In a PBE density of states of grey arsenic, the deeper s-like valence peak lies 0.83 eV too close to the Fermi level. The other two peaks miss in the same direction, by 0.60 and 0.75 eV, so the error hardly grows with depth. Measured from one another, the peaks are nearly right: the middle of the s-like pair lies about 8.5 eV below the p-like peak in the calculation and 8.4 eV in the spectrum. Taken at face value, what is wrong is chiefly the distance of the whole pattern from the Fermi level; the computed p-like maximum is poorly defined, however, so this reading is provisional.

The measurements come from "Evidence for Covalent Bonding in Crystalline and Amorphous As, Sb, and Bi from Valence Band Photoelectron Spectra" (1972, LBL-1278 Rev., submitted to Physical Review). A single crystal was cleaved in dry nitrogen and showed no oxygen. The peaks were read after correction for secondary electrons and are given here as energies below the Fermi level.

```
quantity                                unit  measured      PBE at the PBE+D3(BJ) cell: value, miss
Lower s-like valence peak (XPS)         eV    13.26 ± 0.1   12.43, −0.83
Upper s-like valence peak (XPS)         eV    10.64 ± 0.08  10.04, −0.60
p-like valence peak (XPS)               eV    3.53 ± 0.06   2.78, −0.75
CPU time of the runs behind the values  min                 1.3 (Xeon 6975P)
```

X-ray photoemission samples the whole Brillouin zone, so the quantity to compute is a density of states, not a band energy at one point. PBE can be expected to place s and p bands relative to each other within a few tenths of an eV. A hybrid functional or GW would be the next step for their absolute depth, at a much higher expected cost. The VASP run below first converges the charge density, then holds it fixed (ICHARG = 11) and applies the tetrahedron method (ISMEAR = -5) on a denser mesh.

Input:

```
=== INCAR.step1 ===
  PREC = Accurate
  ENCUT = 520
  EDIFF = 1E-7
  ISMEAR = 1
  SIGMA = 0.1
  LREAL = F
  LASPH = T
  NELM = 80
  ALGO = Fast
  ISIF = 2
  LWAVE = F
  LCHARG = T
  GGA = PE
  KPAR = 4
=== INCAR.step2 ===
  PREC = Accurate
  ENCUT = 520
  EDIFF = 1E-7
  ISMEAR = -5
  SIGMA = 0.1
  LREAL = F
  LASPH = T
  NELM = 80
  ALGO = Fast
  ISIF = 2
  LWAVE = F
  LCHARG = F
  GGA = PE
  LORBIT = 11
  KPAR = 4
  NEDOS = 1001
  ICHARG = 11
=== KPOINTS.step1 ===
Automatic mesh
0
Gamma
  12 12 12
=== KPOINTS.step2 ===
Automatic mesh
0
Gamma
  18 18 18
=== POSCAR ===
As
1.0
    1.8945082419      1.0937948434      3.3603531756
   -1.8945082419      1.0937948434      3.3603531756
    0.0000000000     -2.1875896869      3.3603531756
  As
     2
Direct
     0.7693711040514970    0.7693711040514970    0.7693711040514970
     0.2306288959485031    0.2306288959485031    0.2306288959485031
=== PAW datasets ===
As (PBE set)
[the cell comes from an earlier relaxation]
```

Launched with:

```
cp INCAR.step1 INCAR
cp KPOINTS.step1 KPOINTS
mpirun -np 4 vasp_std > vasp.out
cp INCAR.step2 INCAR
cp KPOINTS.step2 KPOINTS
mpirun -np 4 vasp_std > vasp.out
```

Output ([...] marks what is left out):

```
--- OSZICAR ---
N       E                     dE             d eps       ncg     rms          rms(c)
[...]
DAV:   5    -0.930674263151E+01   -0.13538E-04   -0.13511E-04 11917   0.827E-02
RMM:   6    -0.930674268965E+01   -0.58142E-07   -0.57762E-07  8127   0.483E-03
   1 F= -.93067427E+01 E0= -.93067427E+01  d E =0.000000E+00
--- OUTCAR ---
 Subroutine INISYM returns: Found 12 space group operations
 Found    580 irreducible k-points:
   k-points           NKPTS =    580   k-points in BZ     NKDIM =    580   number of bands    NBANDS=      9
[...]
 Fermi energy:         5.7362155788
[...]
[total density of states near the Fermi level, from vasprun.xml: E (eV), states/eV per cell]
     5.5243    0.2080
     5.5792    0.1444
     5.6342    0.1443
     5.6891    0.0943
     5.7440    0.0663
     5.7989    0.0447
     5.8538    0.0793
     5.9087    0.1216
     5.9637    0.1663
```

Time: 24 s of wall time (79 s of CPU time) on 4 MPI ranks of Intel Xeon 6975P-C (Granite Rapids), shared host; peak memory 0.32 GiB.

The computed zero is the first suspect. The output puts the Fermi energy at 5.7362 eV, and the printed density of states has its minimum at 5.7989 eV. A semimetal should have its Fermi level in such a dip. Mesh and smearing might shift it by some hundredths of an eV, not by 0.7.

Broadening comes next. The curve was smoothed with a Gaussian of 0.94 eV full width, whereas the paper gives an overall instrumental resolution of 0.55 eV. The extra width may partly stand for the hole's lifetime, but it can also merge features. The measured p-like peak at 3.53 eV has a shoulder at 2.51 eV, and the computed single maximum at 2.78 eV lies between them. Without that broadening the computed p-like band is a plateau with five maxima, at 2.33, 2.78, 3.19, 3.73 and 4.10 eV, all within 6 % of the same height, and the measured peak falls between the third and the fourth. Much of the p-like miss may therefore be a matter of which feature dominates, all the more since photoemission cross-sections are left out; if so, the error does grow from the p-like to the s-like states. This cannot account for the s-like peaks: without the broadening the upper one lies at 10.1 eV, still about 0.5 eV too shallow.

Their splitting falls short as well, at 2.39 eV computed against 2.62 ± 0.08 eV measured. Smoothing often draws a pair together, but here it moves the upper peak slightly away from its partner, so its share in the shortfall is unclear. The three older calculations that the paper cites, read at symmetry points, err the other way, at 2.83 to 3.27 eV. The cell probably contributes. Its short As–As bond is 2.539 Å, against 2.51 Å in the database structure from which the relaxation started. By the paper's empirical relation between splitting and bond length, drawn across six elements and so only a rough guide within one, that difference removes about 0.06 eV, a quarter of the shortfall.

The cell has a larger fault across the layers. PBE+D3(BJ) gives c = 10.08 Å, while the database entry has 10.54 Å and the usual value, as recalled, is 10.5 Å. The layers are thus too close, and the short and long As–As distances too similar. In theory this weakens the distortion that lowers the bonding p states, which would bring the p-like peak nearer the Fermi level, as found. The same distortion opens the s-like pair, so its weakening should narrow that splitting further. The cell is also 3 % too small in volume, which should widen the bands and act the other way, above all on the s-like peaks. The net effect is unknown; the same density of states at the usual cell would show it, for about a minute of processor time.

PBE itself may be at fault in a similar way. If it separates bonding from antibonding states too little, as it does in semiconductors, the occupied peaks will all lie too shallow. Band runs at the same cell point that way for the p-like states: at the symmetry points, r2SCAN puts the levels that PBE has about 1.7 to 4.4 eV below the Fermi level 0.2 to 0.4 eV deeper, while LDA hardly differs from PBE. A shift of that size would cover roughly a third to a half of the p-like miss. Spin–orbit coupling is also missing, but a PBE band run that includes it moves these p-like levels by about 0.1 eV at most. Lattice vibrations, not computed here, should matter about as little.

The paper's own comparison with theory contains a useful clue. It judges the agreement for arsenic as good as can be expected, except that the calculated total band width is too small. Three cited calculations (tight-binding, empirical pseudopotential and orthogonalised plane waves) are listed with the p-like peak at 3.5 eV, exactly as measured. Yet in the row where experiment has its zero, they stand at 0.7, 0.8 and 0.9 eV. These appear to be their Fermi levels, on scales shifted to match the spectrum. The stated shortfall of about 3 eV in band width supports this reading, because it follows from the listed band bottoms only when those offsets are subtracted.

On that reading, and counted from their own Fermi levels, the three calculations put the p-like peak at 2.6 to 2.8 eV, beside PBE's 2.78 eV. The offset would then not be peculiar to PBE or to the compressed cell, though the older values are readings at symmetry points and may not be independent of one another.

That turns attention to the measured zero, quoted to ± 0.05 eV. Arsenic has few states at the Fermi level, so its own edge would be a faint marker. But an error of 0.7 eV would also shift the 3d level, which the paper finds at 41.7 ± 0.1 eV, close to the handbook value of 41.6 eV as recalled. Unless that value shares the same calibration, the experimental scale looks sound. The r2SCAN levels suggest that the functional accounts for part of PBE's p-like miss, and the flat top of the computed band may account for more; how much is left, and why the three older calculations show a similar offset, remains unexplained.

2 further measured values of the paper are not compared: no computed quantity was judged alike, the conditions lie outside the computed range, the units could not be converted, or the value follows from others.
